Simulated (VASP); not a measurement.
# MgTe: what moves the LDA gap besides the functional

How far does the LDA gap of MgTe depend on mesh and cell? The starting structure is a measured crystal structure from the Crystallography Open Database. The atoms were first relaxed with LDA in that cell, in a run that isn't shown, and the relaxed structure is the one below.

Method: Kohn-Sham DFT with plane waves and PAW; LDA, in VASP 6.6.1.

### Step 1. The structure

It takes space group P6_3mc (No. 186, hexagonal). Conventional cell: a = 4.520 Å, b = 4.520 Å, c = 7.330 Å, α = 90.00°, β = 90.00°, γ = 120.00°. Nearest to Te lie 4 Mg at 2.76 to 2.77 Å. Mg has 4 Te at 2.76 to 2.77 Å nearest. Farther neighbours and most contacts between anions are not listed.

### Step 2. Reference bands

The input, INCAR:

```
SYSTEM = MgTe
PREC = Accurate
ENCUT = 350
EDIFF = 1E-06
NELM = 100
ISMEAR = 0
SIGMA = 0.03
LREAL = .FALSE.
ALGO = Normal
GGA = CA
NBANDS = 22
LORBIT = 11
LWAVE = .FALSE.
LCHARG = .FALSE.
KPAR = 8
LASPH = .TRUE.
```

The input, POSCAR:

```
MgTe
1.0
    4.5200000000      0.0000000000      0.0000000000
   -2.2600000000      3.9144348251      0.0000000000
    0.0000000000      0.0000000000      7.3300000000
Te Mg
2 2
Direct
    0.6666666667      0.3333333333      0.8811671900
    0.3333333333      0.6666666667      0.3811671900
    0.6666666667      0.3333333333      0.5038328100
    0.3333333333      0.6666666667      0.0038328100
```

The input, KPOINTS:

```
Automatic mesh
0
Gamma
6 6 4
0 0 0
```

The input, KPOINTS_OPT:

```
Line mode
10
Line-mode
Reciprocal
  0.00000000   0.00000000   0.00000000 GAMMA
  0.50000000   0.00000000   0.00000000 M

  0.50000000   0.00000000   0.00000000 M
  0.33333333   0.33333333   0.00000000 K

  0.33333333   0.33333333   0.00000000 K
  0.00000000   0.00000000   0.00000000 GAMMA

  0.00000000   0.00000000   0.00000000 GAMMA
  0.00000000   0.00000000   0.50000000 A

  0.00000000   0.00000000   0.50000000 A
  0.50000000   0.00000000   0.50000000 L

  0.50000000   0.00000000   0.50000000 L
  0.33333333   0.33333333   0.50000000 H

  0.33333333   0.33333333   0.50000000 H
  0.00000000   0.00000000   0.50000000 A

  0.50000000   0.00000000   0.50000000 L
  0.50000000   0.00000000   0.00000000 M

  0.33333333   0.33333333   0.00000000 K
  0.33333333   0.33333333   0.50000000 H
```

Potentials, in the order of the species: Te and Mg (LDA family, release 64).

Run with:

```sh
> mpirun -np 8 vasp_std
```

Output:

```text
[banner, memory and clock lines left out]
running    8 mpi-ranks, on    1 nodes
 distrk:  each k-point on    1 cores,    8 groups
 distr:  one band on    1 cores,    1 groups

 POSCAR found type information on POSCAR TeMg
 POSCAR found :  2 types and       4 ions
|                                                                             |
|           W    W    AA    RRRRR   N    N  II  N    N   GGGG   !!!           |
|           W    W   A  A   R    R  NN   N  II  NN   N  G    G  !!!           |
|           W    W  A    A  R    R  N N  N  II  N N  N  G       !!!           |
|           W WW W  AAAAAA  RRRRR   N  N N  II  N  N N  G  GGG   !            |
|           WW  WW  A    A  R   R   N   NN  II  N   NN  G    G                |
|           W    W  A    A  R    R  N    N  II  N    N   GGGG   !!!           |
|                                                                             |
|     For optimal performance we recommend to set                             |
|       NCORE = 2 up to number-of-cores-per-socket                            |
|     NCORE specifies how many cores store one orbital (NPAR=cpu/NCORE).      |
|     This setting can greatly improve the performance of VASP for DFT.       |
|     The default, NCORE=1 might be grossly inefficient on modern             |
|     multi-core architectures or massively parallel machines. Do your        |
|     Unfortunately you need to use the default for GW and RPA                |
|     calculations (for HF NCORE is supported but not extensively tested      |
|     yet).                                                                   |
|                                                                             |

 LDA part: xc-table for (Slater(with rela. corr.)+CA(PZ))
 , standard interpolation
 POSCAR, INCAR and KPOINTS ok, starting setup
 FFT: planning ... GRIDC
 FFT: planning ... GRID_SOFT
 FFT: planning ... GRID
 WAVECAR not read
 entering main loop
       N       E                     dE             d eps       ncg     rms          rms(c)
DAV:   1     0.399448504764E+02    0.39945E+02   -0.40235E+03   924   0.407E+02
DAV:   2    -0.114972549535E+02   -0.51442E+02   -0.47625E+02  1174   0.824E+01
DAV:   3    -0.150203556192E+02   -0.35231E+01   -0.35011E+01  1214   0.220E+01
DAV:   4    -0.150910160842E+02   -0.70660E-01   -0.70653E-01  1230   0.358E+00
DAV:   5    -0.150912131009E+02   -0.19702E-03   -0.19701E-03  1162   0.193E-01    0.422E+00
DAV:   6    -0.146973428836E+02    0.39387E+00   -0.28836E-01   996   0.191E+00    0.267E+00
DAV:   7    -0.146193494570E+02    0.77993E-01   -0.22483E-01  1114   0.161E+00    0.111E+00
DAV:   8    -0.146164944008E+02    0.28551E-02   -0.15677E-02   990   0.473E-01    0.234E-01
DAV:   9    -0.146165697672E+02   -0.75366E-04   -0.46042E-04  1140   0.999E-02    0.901E-02
DAV:  10    -0.146165761145E+02   -0.63472E-05   -0.31051E-05  1086   0.242E-02    0.418E-02
DAV:  11    -0.146165806558E+02   -0.45414E-05   -0.19608E-05  1082   0.155E-02    0.254E-02
DAV:  12    -0.146165803082E+02    0.34762E-06   -0.75327E-07   920   0.379E-03
   1 F= -.14616580E+02 E0= -.14616580E+02  d E =-.428262E-19
 Start KPOINTS_OPT (optional k-point list driver)
k-point batch [1-21\90]
       N       E                     dE             ncg
DAV:   1     0.517312805852E+03   -0.53668E+04      924
DAV:   2    -0.487167113160E+03   -0.10045E+04     1202
DAV:   3    -0.552834077880E+03   -0.65667E+02     1154
DAV:   4    -0.554124328390E+03   -0.12903E+01     1234
DAV:   5    -0.554128909885E+03   -0.45815E-02     1168
DAV:   6    -0.554129001743E+03   -0.91858E-04     1236
DAV:   7    -0.554129002214E+03   -0.47141E-06     1032
[...]
k-point batch [85-90\90]
       N       E                     dE             ncg
DAV:   1     0.558658957808E+04   -0.24037E+04      264
DAV:   2     0.530895349886E+04   -0.27764E+03      342
DAV:   3     0.529232475307E+04   -0.16629E+02      318
DAV:   4     0.529198191023E+04   -0.34284E+00      384
DAV:   5     0.529198111828E+04   -0.79195E-03      324
DAV:   6     0.529198109840E+04   -0.19883E-04      384
DAV:   7     0.529198109833E+04   -0.67626E-07      276
```

Run time: 14 s. Hardware: 8 MPI ranks of Intel Xeon Platinum 8488C (Sapphire Rapids), shared host; peak memory 1.6 GiB; 1.8 min of CPU time.

The logs omit lines about the potential files and the build; timing stands in the text.

OUTCAR, selected parts (step 2):

```text
ion  position               nearest neighbor table
   1  0.667  0.333  0.881-   4 2.76   4 2.76   4 2.76   3 2.77
   2  0.333  0.667  0.381-   3 2.76   3 2.76   3 2.76   4 2.77
   3  0.667  0.333  0.504-   2 2.76   2 2.76   2 2.76   1 2.77
   4  0.333  0.667  0.004-   1 2.76   1 2.76   1 2.76   2 2.77

  LATTYP: Found a hexagonal cell.
 ALAT       =     4.5200000000
 C/A-ratio  =     1.6216814159

 Subroutine GETGRP returns: Found 12 space group operations
 (whereof  6 operations were pure point group operations)

The static configuration has the point symmetry C_3v.
 The point group associated with its full space group is C_6v.

 Found     21 irreducible k-points:

   k-points           NKPTS =     21   k-points in BZ     NKDIM =     21   number of bands    NBANDS=     22

   dimension x,y,z NGX =    28 NGY =   28 NGZ =   48
   dimension x,y,z NGXF=    56 NGYF=   56 NGZF=   96

   ENCUT  =  350.0 eV  25.72 Ry    5.07 a.u.   6.89  6.89 11.18*2*pi/ulx,y,z

   NELECT =      16.0000    total number of electrons

 k-points in reciprocal lattice and weights: Automatic mesh
   0.00000000  0.00000000  0.00000000       0.007
   0.16666667  0.00000000  0.00000000       0.042
   0.33333333 -0.00000000  0.00000000       0.042
   0.50000000 -0.00000000  0.00000000       0.021
   0.16666667  0.16666667  0.00000000       0.042
   0.33333333  0.16666667  0.00000000       0.083
   0.33333333  0.33333333  0.00000000       0.014
   0.00000000  0.00000000  0.25000000       0.014
   0.16666667  0.00000000  0.25000000       0.083
[...]
0.33333333  0.16666667  0.50000000       0.083
   0.33333333  0.33333333  0.50000000       0.014

 average (electrostatic) potential at core
       1 -91.4803       2 -91.4803       3 -38.8390       4 -38.8390

 E-fermi :   2.2277

 k-point     1 :       0.0000    0.0000    0.0000
  band No.  band energies     occupation
    ...
      4       1.5015      2.00000
      5       1.5015      2.00000
      6       2.0161      2.00000
      7       2.0161      2.00000
      8       2.0488      2.00000
      9       4.4671      0.00000
     10       4.9220      0.00000
     11       7.2509      0.00000
     12       7.2509      0.00000
     13       7.6734      0.00000
    ...

 k-point     2 :       0.1667    0.0000    0.0000
  band No.  band energies     occupation
    ...
      4       0.5948      2.00000
      5       1.0317      2.00000
      6       1.2545      2.00000
      7       1.9072      2.00000
      8       1.9106      2.00000
      9       5.4205      0.00000
     10       5.6642      0.00000
     11       6.9727      0.00000
     12       7.5585      0.00000
     13       7.6261      0.00000
    ...

 k-point     3 :       0.3333   -0.0000    0.0000
  band No.  band energies     occupation
    ...
      4      -0.4094      2.00000
      5      -0.1424      2.00000
      6       0.8772      2.00000
      7       1.4316      2.00000
      8       1.6746      2.00000
      9       5.3028      0.00000
     10       5.9581      0.00000
     11       6.5351      0.00000
     12       7.6204      0.00000
     13       7.9124      0.00000
    ...

  Total       -0.1571311     -0.1571311     -0.1093265      0.0000000      0.0000000     -0.0000000
  in kB       -1.9411595     -1.9411595     -1.3505928      0.0000000      0.0000000     -0.0000000
  external PRESSURE =      -1.7443039 kB  Pullay stress =       0.0000000 kB

  energy-cutoff  :      350.00
  volume of cell :      129.69
      direct lattice vectors                 reciprocal lattice vectors
     4.520000000  0.000000000  0.000000000     0.221238938  0.127732360  0.000000000
    -2.260000000  3.914434825  0.000000000     0.000000000  0.255464721  0.000000000
     0.000000000  0.000000000  7.330000000     0.000000000  0.000000000  0.136425648

 POSITION                                       TOTAL-FORCE (eV/Angst)
 -----------------------------------------------------------------------------------
      2.26000      1.30481      6.45896        -0.000000     -0.000000     -0.004051
     -0.00000      2.60962      2.79396         0.000000      0.000000     -0.004051
      2.26000      1.30481      3.69309        -0.000000      0.000000      0.004051
     -0.00000      2.60962      0.02809         0.000000     -0.000000      0.004051
 -----------------------------------------------------------------------------------
    total drift:                               -0.000000     -0.000000     -0.000034

  FREE ENERGIE OF THE ION-ELECTRON SYSTEM (eV)
  ---------------------------------------------------
  free  energy   TOTEN  =       -14.6165803082 eV

  energy  without entropy=      -14.6165803082  energy(sigma->0) =      -14.61658031

 total charge
# of ion       s       p       d       tot
------------------------------------------
    1        1.344   2.170   0.011   3.525
    2        1.344   2.170   0.011   3.525
    3        0.183   0.140   0.025   0.348
    4        0.183   0.140   0.025   0.348
--------------------------------------------------
tot          3.053   4.620   0.073   7.746

[... 3 further parts left out ...]
```

Spin-orbit coupling is off here; with elements this heavy it can split and shift levels by tenths of an eV.

The reference gap is 2.418 eV.

### Step 3. Bands with cell and atoms relaxed by LDA

Against step 2 the input has another starting structure. The cell comes from a relaxation at this level, not shown (129.10 Å³).

INCAR is that of step 2.

The input, POSCAR:

```
MgTe
1.0
    4.5119595350      0.0000000000      0.0000000000
   -2.2559797675      3.9074715782      0.0000000000
    0.0000000000      0.0000000000      7.3228689079
Te Mg
2 2
Direct
    0.6666666667      0.3333333333      0.8811026928
    0.3333333333      0.6666666667      0.3811026928
    0.6666666667      0.3333333333      0.5038973072
    0.3333333333      0.6666666667      0.0038973072
```

KPOINTS is that of step 2.

KPOINTS_OPT is that of step 2.

Run with:

```sh
> mpirun -np 8 vasp_std
```

Output:

```text
[banner, memory and clock lines left out]
running    8 mpi-ranks, on    1 nodes
[...]
[... a notice as in an earlier step ...]

 LDA part: xc-table for (Slater(with rela. corr.)+CA(PZ))
 , standard interpolation
 POSCAR, INCAR and KPOINTS ok, starting setup
[...]
entering main loop
       N       E                     dE             d eps       ncg     rms          rms(c)
DAV:   1     0.390120808127E+02    0.39012E+02   -0.39550E+03   924   0.406E+02
DAV:   2    -0.116714506204E+02   -0.50684E+02   -0.47142E+02  1186   0.830E+01
DAV:   3    -0.150214702197E+02   -0.33500E+01   -0.33318E+01  1182   0.216E+01
DAV:   4    -0.150899869297E+02   -0.68517E-01   -0.68510E-01  1258   0.353E+00
[...]
DAV:  10    -0.146169011731E+02   -0.56596E-05   -0.30142E-05  1066   0.239E-02    0.430E-02
DAV:  11    -0.146169059075E+02   -0.47344E-05   -0.19784E-05  1088   0.156E-02    0.259E-02
DAV:  12    -0.146169055524E+02    0.35513E-06   -0.78428E-07   932   0.384E-03
   1 F= -.14616906E+02 E0= -.14616906E+02  d E =-.334345E-19
 Start KPOINTS_OPT (optional k-point list driver)
k-point batch [1-21\90]
       N       E                     dE             ncg
DAV:   1     0.520502029265E+03   -0.54253E+04      924
DAV:   2    -0.478320388939E+03   -0.99882E+03     1186
DAV:   3    -0.544306816803E+03   -0.65986E+02     1160
DAV:   4    -0.545613427016E+03   -0.13066E+01     1210
DAV:   5    -0.545619436921E+03   -0.60099E-02     1172
DAV:   6    -0.545619696986E+03   -0.26006E-03     1206
DAV:   7    -0.545619697705E+03   -0.71891E-06     1018
[...]
k-point batch [85-90\90]
       N       E                     dE             ncg
DAV:   1     0.570707548491E+04   -0.22520E+04      264
DAV:   2     0.543403984025E+04   -0.27304E+03      354
DAV:   3     0.541771691820E+04   -0.16323E+02      324
DAV:   4     0.541737973246E+04   -0.33719E+00      372
DAV:   5     0.541737895169E+04   -0.78077E-03      336
DAV:   6     0.541737893257E+04   -0.19116E-04      372
DAV:   7     0.541737893250E+04   -0.66402E-07      288
```

The job ended after 11 s (8 MPI ranks; peak memory 1.6 GiB).

Parts of OUTCAR (step 3):

```text
  Total       -0.0053282     -0.0053282      0.0148706      0.0000000      0.0000000      0.0000000
  in kB       -0.0661220     -0.0661220      0.1845424      0.0000000      0.0000000      0.0000000
  external PRESSURE =       0.0174328 kB  Pullay stress =       0.0000000 kB

 POSITION                                       TOTAL-FORCE (eV/Angst)
 -----------------------------------------------------------------------------------
      2.25598      1.30249      6.45220         0.000000     -0.000000     -0.005318
     -0.00000      2.60498      2.79077         0.000000      0.000000     -0.005318
      2.25598      1.30249      3.68997        -0.000000     -0.000000      0.005318
     -0.00000      2.60498      0.02854        -0.000000      0.000000      0.005318
 -----------------------------------------------------------------------------------
    total drift:                               -0.000000     -0.000000     -0.000300

  FREE ENERGIE OF THE ION-ELECTRON SYSTEM (eV)
  ---------------------------------------------------
  free  energy   TOTEN  =       -14.6169055524 eV

  energy  without entropy=      -14.6169055524  energy(sigma->0) =      -14.61690555

[... 1 part as in an earlier step ...]

[... 2 further parts left out ...]
[key lines of the parts left out:]
E-fermi :   2.2597
```

With cell and atoms relaxed by LDA the gap is 2.442 eV, +0.024 eV from the reference.

### Step 4. Bands with a 9×9×4 mesh

Against step 2 the input has a 9×9×4 mesh.

INCAR is that of step 3.

The input, POSCAR:

```
MgTe
1.0
    4.5200000000      0.0000000000      0.0000000000
   -2.2600000000      3.9144348251      0.0000000000
    0.0000000000      0.0000000000      7.3300000000
Te Mg
2 2
Direct
    0.6666666667      0.3333333333      0.8811671900
    0.3333333333      0.6666666667      0.3811671900
    0.6666666667      0.3333333333      0.5038328100
    0.3333333333      0.6666666667      0.0038328100
```

The input, KPOINTS:

```
Automatic mesh
0
Gamma
9 9 4
0 0 0
```

KPOINTS_OPT is that of step 3.

Run with:

```sh
> mpirun -np 8 vasp_std
```

Output:

```text
[... set-up lines as in an earlier step ...]
 entering main loop
       N       E                     dE             d eps       ncg     rms          rms(c)
DAV:   1     0.388220490580E+02    0.38822E+02   -0.39153E+03  1584   0.404E+02
DAV:   2    -0.115745712568E+02   -0.50397E+02   -0.47121E+02  1994   0.825E+01
DAV:   3    -0.150210490400E+02   -0.34465E+01   -0.34266E+01  2036   0.217E+01
DAV:   4    -0.150919922031E+02   -0.70943E-01   -0.70936E-01  2148   0.355E+00
[...]
DAV:  10    -0.146185255774E+02   -0.47701E-05   -0.29356E-05  1836   0.237E-02    0.461E-02
DAV:  11    -0.146185309891E+02   -0.54117E-05   -0.20117E-05  1862   0.158E-02    0.267E-02
DAV:  12    -0.146185306314E+02    0.35777E-06   -0.86970E-07  1728   0.393E-03
   1 F= -.14618531E+02 E0= -.14618531E+02  d E =-.183872E-19
 Start KPOINTS_OPT (optional k-point list driver)
k-point batch [1-36\90]
       N       E                     dE             ncg
DAV:   1     0.101443799572E+04   -0.70782E+04     1584
DAV:   2    -0.749511944781E+03   -0.17639E+04     2016
DAV:   3    -0.870414309244E+03   -0.12090E+03     1992
DAV:   4    -0.872716228317E+03   -0.23019E+01     2042
DAV:   5    -0.872725268689E+03   -0.90404E-02     2004
DAV:   6    -0.872725529760E+03   -0.26107E-03     2060
DAV:   7    -0.872725530549E+03   -0.78886E-06     1760
[...]
k-point batch [73-90\90]
       N       E                     dE             ncg
DAV:   1     0.599027473135E+04   -0.62922E+04      792
DAV:   2     0.515014489155E+04   -0.84013E+03     1054
DAV:   3     0.509801163100E+04   -0.52133E+02      998
DAV:   4     0.509696309546E+04   -0.10485E+01     1108
DAV:   5     0.509695853643E+04   -0.45590E-02     1026
DAV:   6     0.509695836197E+04   -0.17445E-03     1106
DAV:   7     0.509695836156E+04   -0.40844E-06      898
```

The job ended after 13 s (8 MPI ranks; peak memory 1.8 GiB; 1.7 min of CPU time).

OUTCAR, selected parts (step 4):

```text
  Total       -0.1664142     -0.1664142     -0.1039485      0.0000000      0.0000000      0.0000000
  in kB       -2.0558405     -2.0558405     -1.2841553      0.0000000      0.0000000      0.0000000
  external PRESSURE =      -1.7986121 kB  Pullay stress =       0.0000000 kB

 POSITION                                       TOTAL-FORCE (eV/Angst)
 -----------------------------------------------------------------------------------
      2.26000      1.30481      6.45896         0.000000      0.000000     -0.004195
     -0.00000      2.60962      2.79396         0.000000     -0.000000     -0.004195
      2.26000      1.30481      3.69309        -0.000000      0.000000      0.004195
     -0.00000      2.60962      0.02809        -0.000000      0.000000      0.004195
 -----------------------------------------------------------------------------------
    total drift:                               -0.000000     -0.000000     -0.000023

  FREE ENERGIE OF THE ION-ELECTRON SYSTEM (eV)
  ---------------------------------------------------
  free  energy   TOTEN  =       -14.6185306314 eV

  energy  without entropy=      -14.6185306314  energy(sigma->0) =      -14.61853063

[... 1 part as in an earlier step ...]

[... 2 further parts left out ...]
[key lines of the parts left out:]
E-fermi :   2.2270
```

With a 9×9×4 mesh the gap is 2.418 eV, +0.000 eV from the reference.

### Step 5. Comparison

```csv
run,gap (eV),change (eV),core minutes
reference,2.418,-,1.92
cell and atoms relaxed by LDA,2.442,0.024,1.47
a 9×9×4 mesh,2.418,0.0,1.79
```

Core minutes are wall time times ranks of the run shown, on a shared host.

### Step 6. Outcome

| Quantity | Value |
| --- | --- |
| reference gap | 2.418 eV |
| gap with cell and atoms relaxed by LDA | 2.442 eV |
| gap with a 9×9×4 mesh | 2.418 eV |

What this shows: Among the runs that read a gap along the path, the one with cell and atoms relaxed by LDA moves it most, by +0.024 eV. On finer settings it changes by +0.000 eV with a 9×9×4 mesh, not denser along every axis. The functional's own error isn't tested here. Further runs on this material are not shown.

[Lines on the potential files, build, host, timing and source positions are cut from VASP's logs without a mark.]

[Logs are printed without paths, hosts, clocks, repeated set-up lines and the standing remarks that a program may print on its own settings, such as how far it seeks lower states.]

[Hosts, paths, dates, database ids (printed as entryN), source tags and the programs' standing remarks are cut or masked in the printed files.]
